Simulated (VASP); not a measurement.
# SrIr2 (Fd-3m) in VASP: notebook, part 2 of 2

VASP 6.6.1. The steps go on from the part before.

## (4) Single point, PBEsol

This run uses another cell than the first one, of 18.07 Å³/atom.

Contents of INCAR:

```
ALGO = Normal
EDIFF = 1E-7
ENCUT = 520
GGA = PS
ISIF = 2
ISMEAR = 1
LASPH = True
LCHARG = True
LELF = True
LREAL = False
LVHAR = True
LWAVE = False
NBANDS = 37
NELM = 100
PREC = Accurate
SIGMA = 0.15
```

Contents of KPOINTS:

```
k-points
0
Gamma
  6 6 6
```

Contents of POSCAR:

```
SrIr2
1.0
    0.0000000000      3.7847331541      3.7847331541
    3.7847331541      0.0000000000      3.7847331541
    3.7847331541      3.7847331541      0.0000000000
Sr Ir
2 4
Direct
    0.0000000000      0.0000000000      0.0000000000
    0.2500000000      0.2500000000      0.2500000000
    0.6250000000      0.6250000000      0.6250000000
    0.1250000000      0.6250000000      0.6250000000
    0.6250000000      0.6250000000      0.1250000000
    0.6250000000      0.1250000000      0.6250000000
```

Potentials or basis: VASP PAW PBE potentials, release 64 (Sr_sv, Ir).

Run with:

```console
$ cat potpaw_PBE.64/Sr_sv/POTCAR potpaw_PBE.64/Ir/POTCAR > POTCAR
$ mpirun -np 1 vasp_std > vasp.out
```

OUTCAR:

```text
EDIFF = 1E-7
   ENCUT = 520
   GGA = PS
   ISIF = 2
   ISMEAR = 1
   LASPH = True
   LREAL = False
   NELM = 100
   PREC = Accurate

 ion  position               nearest neighbor table
   1  0.000  0.000  0.000-   3 3.14   5 3.14   6 3.14   3 3.14   4 3.14   5 3.14   3 3.14   4 3.14
                             6 3.14   4 3.14   5 3.14   6 3.14   2 3.28   2 3.28   2 3.28   2 3.28
   2  0.250  0.250  0.250-   4 3.14   5 3.14   6 3.14   3 3.14   4 3.14   6 3.14   3 3.14   4 3.14
[... 846 lines left out ...]
  -------------------------------------------------------------------------------------
  Total        3.7358152      3.7358152      3.7358152      0.0000000     -0.0000000      0.0000000
  in kB       55.2026824     55.2026824     55.2026824      0.0000000     -0.0000000      0.0000000
  external PRESSURE =      55.2026824 kB  Pullay stress =       0.0000000 kB

 VOLUME and BASIS-vectors are now :
 -----------------------------------------------------------------------------
  energy-cutoff  :      520.00
  volume of cell :      108.43
      direct lattice vectors                 reciprocal lattice vectors
     0.000000000  3.784733154  3.784733154    -0.132109710  0.132109710  0.132109710
     3.784733154  0.000000000  3.784733154     0.132109710 -0.132109710  0.132109710
     3.784733154  3.784733154  0.000000000     0.132109710  0.132109710 -0.132109710

 POSITION                                       TOTAL-FORCE (eV/Angst)
 -----------------------------------------------------------------------------------
      0.00000      0.00000      0.00000         0.000000      0.000000      0.000000
      1.89237      1.89237      1.89237        -0.000000     -0.000000     -0.000000
      4.73092      4.73092      4.73092         0.000000      0.000000     -0.000000
      4.73092      2.83855      2.83855         0.000000      0.000000     -0.000000
      2.83855      2.83855      4.73092         0.000000      0.000000     -0.000000
      2.83855      4.73092      2.83855         0.000000      0.000000     -0.000000
 -----------------------------------------------------------------------------------
    total drift:                                0.000000      0.000000      0.000000

  FREE ENERGIE OF THE ION-ELECTRON SYSTEM (eV)
  ---------------------------------------------------
  free  energy   TOTEN  =       -44.2864517896 eV

  energy  without entropy=      -44.2827048127  energy(sigma->0) =      -44.28520280
```

stdout:

```text
POSCAR found type information on POSCAR SrIr
 POSCAR found :  2 types and       6 ions
 scaLAPACK will be used
 -----------------------------------------------------------------------------
|                                                                             |
|                                                                             |
|     You enforced a specific xc type in the INCAR file but a different       |
|     I HOPE YOU KNOW WHAT YOU ARE DOING!                                     |
|                                                                             |
 -----------------------------------------------------------------------------

 LDA part: xc-table for (Slater+PW92), standard interpolation
 POSCAR, INCAR and KPOINTS ok, starting setup
 FFT: planning ... GRIDC
 FFT: planning ... GRID_SOFT
 FFT: planning ... GRID
 WAVECAR not read
 entering main loop
```

Wall time 2.7 min (1 thread of Intel Xeon 8259CL, shared host); peak memory 0.27 GiB.

Results:

* Free energy: -44.2865 eV
* Pressure: 5.5 GPa
* Band gap on the k mesh: zero (bands 28 and 29 overlap by 0.95 eV)

Caveat: the cell stands under pressure; the PAW data sets were made with another functional, which shifts forces and pressure a little; spin-orbit coupling is left out, which moves the levels of the heavy elements.

## (5) Single point, PBEsol

This run uses another cell than the first one, of 18.55 Å³/atom.

Contents of INCAR:

```
SYSTEM = SrIr2
PREC = Accurate
ENCUT = 520
EDIFF = 1E-7
ISMEAR = 1
SIGMA = 0.15
LREAL = .False.
LASPH = .True.
NELM = 60
ALGO = Normal
ISIF = 2
LWAVE = .False.
LCHARG = .False.
GGA = PS
NBANDS = 37
```

Contents of KPOINTS:

```
regular mesh
0
Gamma
  6 6 6
  0 0 0
```

POSCAR, as its differences from that of step 4:

```diff
@@ -2,5 +2,5 @@
 1.0
-    0.0000000000      3.7847331541      3.7847331541
-    3.7847331541      0.0000000000      3.7847331541
-    3.7847331541      3.7847331541      0.0000000000
+    0.0000000000      3.8176455292      3.8176455292
+    3.8176455292      0.0000000000      3.8176455292
+    3.8176455292      3.8176455292      0.0000000000
 Sr Ir
```

Run with:

```console
$ cat potpaw_PBE.64/Sr_sv/POTCAR potpaw_PBE.64/Ir/POTCAR > POTCAR
$ mpirun -np 1 vasp_std > vasp.out
```

Wall time 2.4 min (1 thread of Intel Xeon 8259CL, shared host); peak memory 0.27 GiB.

It converged, with:

```
Free energy            : -44.3423 eV
Pressure               : 0.8 GPa
Band gap on the k mesh : zero (bands 28 and 29 overlap by 1.00 eV)
```

Levels at points of the mesh, in eV from the Fermi level:
```tsv
k point	band 25	band 26	band 27	band 28	band 29	band 30	band 31	band 32
(0.00, 0.00, 0.00)	-0.18	-0.18	0.82	0.82	1.25	1.40	1.40	1.40
(0.50, 0.00, 0.00)	-0.41	-0.41	-0.37	0.03	0.03	1.93	2.36	2.60
(0.50, 0.50, 0.00)	-1.60	-1.60	-0.30	-0.30	-0.18	-0.18	1.92	1.92
```

Caveat: the PAW data sets were made with another functional, which shifts forces and pressure a little; spin-orbit coupling is left out, which moves the levels of the heavy elements.

## (6) Single point, PBEsol

This run uses another cell than the first one, of 19.50 Å³/atom.

Contents of INCAR:

```
  ALGO = Normal
  EDIFF = 1E-6
  ENCUT = 520
  GGA = PS
  ISIF = 2
  ISMEAR = 1
  LASPH = True
  LCHARG = False
  LREAL = False
  LWAVE = False
  NBANDS = 37
  NELM = 100
  PREC = Accurate
  SIGMA = 0.15
```

Contents of KPOINTS:

```
k-points
0
Gamma
  6 6 6
```

POSCAR, as its differences from that of step 5:

```diff
@@ -2,5 +2,5 @@
 1.0
-    0.0000000000      3.8176455292      3.8176455292
-    3.8176455292      0.0000000000      3.8176455292
-    3.8176455292      3.8176455292      0.0000000000
+    0.0000000000      3.8818196248      3.8818196248
+    3.8818196248      0.0000000000      3.8818196248
+    3.8818196248      3.8818196248      0.0000000000
 Sr Ir
```

Potentials or basis: VASP PAW PBE potentials, release 64 (Sr_sv, Ir).

Run with:

```console
$ cat potpaw_PBE.64/Sr_sv/POTCAR potpaw_PBE.64/Ir/POTCAR > POTCAR
$ mpirun -np 1 vasp_std > vasp.out
```

OUTCAR:

```text
EDIFF = 1E-6
   ENCUT = 520
   GGA = PS
   ISIF = 2
   ISMEAR = 1
   LASPH = True
   LREAL = False
   NELM = 100
   PREC = Accurate

 ion  position               nearest neighbor table
   1  0.000  0.000  0.000-   3 3.22   5 3.22   3 3.22   5 3.22   4 3.22   6 3.22   4 3.22   5 3.22
                             6 3.22   3 3.22   4 3.22   6 3.22   2 3.36   2 3.36   2 3.36   2 3.36
   2  0.250  0.250  0.250-   4 3.22   5 3.22   6 3.22   4 3.22   6 3.22   3 3.22   5 3.22   3 3.22
                             5 3.22   4 3.22   3 3.22   6 3.22   1 3.36   1 3.36   1 3.36   1 3.36
   3  0.625  0.625  0.625-   4 2.74   5 2.74   6 2.74   5 2.74   6 2.74   4 2.74   1 3.22   2 3.22
                             1 3.22   2 3.22   1 3.22   2 3.22
   4  0.125  0.625  0.625-   3 2.74   5 2.74   6 2.74   3 2.74   5 2.74   6 2.74   2 3.22   2 3.22
                             1 3.22   1 3.22   2 3.22   1 3.22
   5  0.625  0.625  0.125-   3 2.74   3 2.74   4 2.74   6 2.74   6 2.74   4 2.74   1 3.22   2 3.22
                             1 3.22   2 3.22   1 3.22   2 3.22
   6  0.625  0.125  0.625-   3 2.74   5 2.74   3 2.74   4 2.74   5 2.74   4 2.74   2 3.22   2 3.22
                             1 3.22   1 3.22   1 3.22   2 3.22

  LATTYP: Found a face centered cubic cell.
 ALAT       =     7.7636392496

  Lattice vectors:

 A1 = (   0.0000000000,   3.8818196248,   3.8818196248)
 A2 = (   3.8818196248,   0.0000000000,   3.8818196248)
 A3 = (   3.8818196248,   3.8818196248,   0.0000000000)

Analysis of symmetry for initial positions (statically):
=====================================================================
 Subroutine PRICEL returns:
 Original cell was already a primitive cell.

 Routine SETGRP: Setting up the symmetry group for a
 face centered cubic supercell.

 Subroutine GETGRP returns: Found 48 space group operations
 (whereof 24 operations were pure point group operations)
 out of a pool of 48 trial point group operations.

The static configuration has the point symmetry T_d .
 The point group associated with its full space group is O_h .

Analysis of symmetry for dynamics (positions and initial velocities):
=====================================================================
 Subroutine PRICEL returns:
 Original cell was already a primitive cell.

 Routine SETGRP: Setting up the symmetry group for a
 face centered cubic supercell.

 Subroutine GETGRP returns: Found 48 space group operations
 (whereof 24 operations were pure point group operations)
 out of a pool of 48 trial point group operations.

The dynamic configuration has the point symmetry T_d .
 The point group associated with its full space group is O_h .

 Subroutine INISYM returns: Found 48 space group operations
 (whereof 24 operations are pure point group operations),
 and found     1 'primitive' translations

----------------------------------------------------------------------------------------

                                     Primitive cell

  volume of cell :     116.9866

  direct lattice vectors                    reciprocal lattice vectors
     0.000000000  3.881819625  3.881819625    -0.128805573  0.128805573  0.128805573
     3.881819625  0.000000000  3.881819625     0.128805573 -0.128805573  0.128805573
     3.881819625  3.881819625  0.000000000     0.128805573  0.128805573 -0.128805573

  length of vectors
     5.489721960  5.489721960  5.489721960     0.223097796  0.223097796  0.223097796

[... 49 lines left out ...]
  0.166667  0.166667  0.000000      6.000000
  0.333333  0.166667  0.000000     24.000000
[... 8 lines left out ...]
 -0.333333  0.333333  0.166667     24.000000
 -0.333333  0.500000  0.166667     12.000000
   k-points           NKPTS =     16   k-points in BZ     NKDIM =     16   number of bands    NBANDS=     37
   number of dos      NEDOS =    301   number of ions     NIONS =      6
   total plane-waves  NPLWV =  74088
   dimension x,y,z NGX =    42 NGY =   42 NGZ =   42
   dimension x,y,z NGXF=    84 NGYF=   84 NGZF=   84
   ions per type =               2   4
   NGX,Y,Z   is equivalent  to a cutoff of  12.72, 12.72, 12.72 a.u.
   NGXF,Y,Z  is equivalent  to a cutoff of  25.44, 25.44, 25.44 a.u.
 SYSTEM =  unknown system
   PREC   = accura    normal or accurate (medium, high low for compatibility)
   ISTART =      0    job   : 0-new  1-cont  2-samecut
   ICHARG =      2    charge: 1-file 2-atom 10-const
   ISPIN  =      1    spin polarized calculation?
   LNONCOLLINEAR =      F non collinear calculations
   LSORBIT =      F    spin-orbit coupling
   LASPH  =      T    aspherical Exc in radial PAW
   ENCUT  =  520.0 eV  38.22 Ry    6.18 a.u.  10.21 10.21 10.21*2*pi/ulx,y,z
   NELM   =    100;   NELMIN=  2; NELMDL= -5     # of ELM steps
   EDIFF  = 0.1E-05   stopping-criterion for ELM
   LREAL  =      F    real-space projection
   EDIFFG = 0.1E-04   stopping-criterion for IOM
   NSW    =      0    number of steps for IOM
   IBRION =     -1    ionic relax: 0-MD 1-quasi-New 2-CG
   NFREE  =      0    steps in history (QN), initial steepest desc. (CG)
   ISIF   =      2    stress and relaxation
   ISYM   =      2    0-nonsym 1-usesym 2-fastsym
   POTIM  = 0.5000    time-step for ionic-motion
   TEBEG  =    0.0;   TEEND  =   0.0 temperature during run
   PSTRESS=    0.0 pullay stress
   NELECT =      56.0000    total number of electrons
   NUPDOWN=      -1.0000    fix difference up-down
   EMIN   =  10.00;   EMAX   =-10.00  energy-range for DOS
   EFERMI =   0.00;   METHOD = LEGACY
   ISMEAR =     1;   SIGMA  =   0.15  broadening in eV -4-tet -1-fermi 0-gaus
   EFERMI_NEDOS =   21; number of points for ismear=-14 and -15
   IALGO  =     38    algorithm
   IMIX   =      4    mixing-type and parameters
     AMIX     =   0.40;   BMIX     =  1.00
     AMIX_MAG =   1.60;   BMIX_MAG =  1.00
  volume/ion in A,a.u.               =      19.50       131.58
  Fermi-wavevector in a.u.,A,eV,Ry     =   1.280635  2.420050 22.313921  1.640027
  Thomas-Fermi vector in A             =   2.413052
   LORBIT       =      0    0 simple, 1 ext, 2 COOP (PROOUT), +10 PAW based schemes
   GGA     = PS    functional components
   LHFCALC =     F    Hartree Fock is set to
   AEXX    =    0.0000 exact exchange contribution
   IVDW    =     0    specifies the selected vdW correction
   LEPSILON=     F    determine dielectric tensor
   LRPA    =     F    only Hartree local field effects (RPA)
 non-spin polarized calculation
 Methfessel and Paxton  Order N= 1 SIGMA  =   0.15
  energy-cutoff  :      520.00
  volume of cell :      116.99
 maximum number of plane-waves:      3173
 NGX is ok and might be reduce to    42
   NGX = 21   NGY = 21   NGZ = 21

 number of electron      56.0000001 magnetization

 Free energy of the ion-electron system (eV)
  ---------------------------------------------------
  ext. energy  EPLUGINS =         0.00000000
  ---------------------------------------------------
  free energy    TOTEN  =       -44.22972767 eV

  energy without entropy =      -44.22646077  energy(sigma->0) =      -44.22863870

 E-fermi :   5.6051     XC(G=0): -11.8755

 val. band max:        5.5965619499   @ k =   0.3333   0.1667   0.0000
 cond. band min:       5.6299387563   @ k =   0.5000   0.0000   0.0000
 fundamental gap:      0.0333768064
 Fermi energy:         5.6051098225

 k-point     1 :       0.0000    0.0000    0.0000
  band No.  band energies     occupation
      1     -28.3492      2.00000
      2     -28.1537      2.00000
      3     -10.7440      2.00000
      4     -10.7440      2.00000
      5     -10.7440      2.00000
      6     -10.2347      2.00000
[... 629 lines left out ...]
     36       9.9322      0.00000
     37      11.0377      0.00000

------------------------ aborting loop because EDIFF is reached ----------------------------------------

  FORCE on cell =-STRESS in cart. coord.  units (eV):
  Direction    XX          YY          ZZ          XY          YZ          ZX
  --------------------------------------------------------------------------------------
  -------------------------------------------------------------------------------------
  Total       -4.9688154     -4.9688154     -4.9688154     -0.0000000      0.0000000     -0.0000000
  in kB      -68.0498855    -68.0498855    -68.0498855     -0.0000000      0.0000000     -0.0000000
  external PRESSURE =     -68.0498855 kB  Pullay stress =       0.0000000 kB

 VOLUME and BASIS-vectors are now :
 -----------------------------------------------------------------------------
  energy-cutoff  :      520.00
  volume of cell :      116.99
      direct lattice vectors                 reciprocal lattice vectors
     0.000000000  3.881819625  3.881819625    -0.128805573  0.128805573  0.128805573
     3.881819625  0.000000000  3.881819625     0.128805573 -0.128805573  0.128805573
     3.881819625  3.881819625  0.000000000     0.128805573  0.128805573 -0.128805573

 POSITION                                       TOTAL-FORCE (eV/Angst)
 -----------------------------------------------------------------------------------
      0.00000      0.00000      0.00000        -0.000000     -0.000000     -0.000000
      1.94091      1.94091      1.94091         0.000000      0.000000      0.000000
      4.85227      4.85227      4.85227         0.000000      0.000000     -0.000000
      4.85227      2.91136      2.91136         0.000000      0.000000     -0.000000
      2.91136      2.91136      4.85227         0.000000      0.000000     -0.000000
      2.91136      4.85227      2.91136         0.000000      0.000000     -0.000000
 -----------------------------------------------------------------------------------
    total drift:                                0.000000      0.000000      0.000000

  FREE ENERGIE OF THE ION-ELECTRON SYSTEM (eV)
  ---------------------------------------------------
  free  energy   TOTEN  =       -44.2297276680 eV

  energy  without entropy=      -44.2264607726  energy(sigma->0) =      -44.22863870
```

Wall time 2.6 min (1 thread of Intel Xeon 8259CL, shared host); peak memory 0.28 GiB.

What came out:

```
Free energy            : -44.2297 eV
Pressure               : -6.8 GPa
Band gap on the k mesh : zero (bands 28 and 29 overlap by 1.09 eV)
```

Caveat: the cell stands under tension; the PAW data sets were made with another functional, which shifts forces and pressure a little; spin-orbit coupling is left out, which moves the levels of the heavy elements.

## (7) Summary

```csv
cell,gap on the mesh (eV),pressure (GPa)
"a = 5.257 Å, angles 60.0°, 6 atoms",none,17.4
"a = 5.305 Å, angles 60.0°, 6 atoms",none,11.0
"a = 5.352 Å, angles 60.0°, 6 atoms",none,5.5
"a = 5.399 Å, angles 60.0°, 6 atoms",none,0.8
"a = 5.490 Å, angles 60.0°, 6 atoms",none,-6.8
```

Alike in all rows: task single point; level PBEsol; potentials or basis VASP PAW PBE potentials, release 64 (Sr_sv, Ir); no spin polarisation; k mesh 6 × 6 × 6; cutoff (eV) 520; smearing methfessel-paxton 0.15 eV.

Caveats: the PAW data sets were made with another functional, which shifts forces and pressure a little; spin-orbit coupling is left out, which moves the levels of the heavy elements; the cell stands under pressure (at least some runs); the cell stands under tension (at least some runs).

Absolute energies hang on the potentials; compare differences alone.

The gap in the log of VASP goes by the Fermi energy; the results here count the filled bands.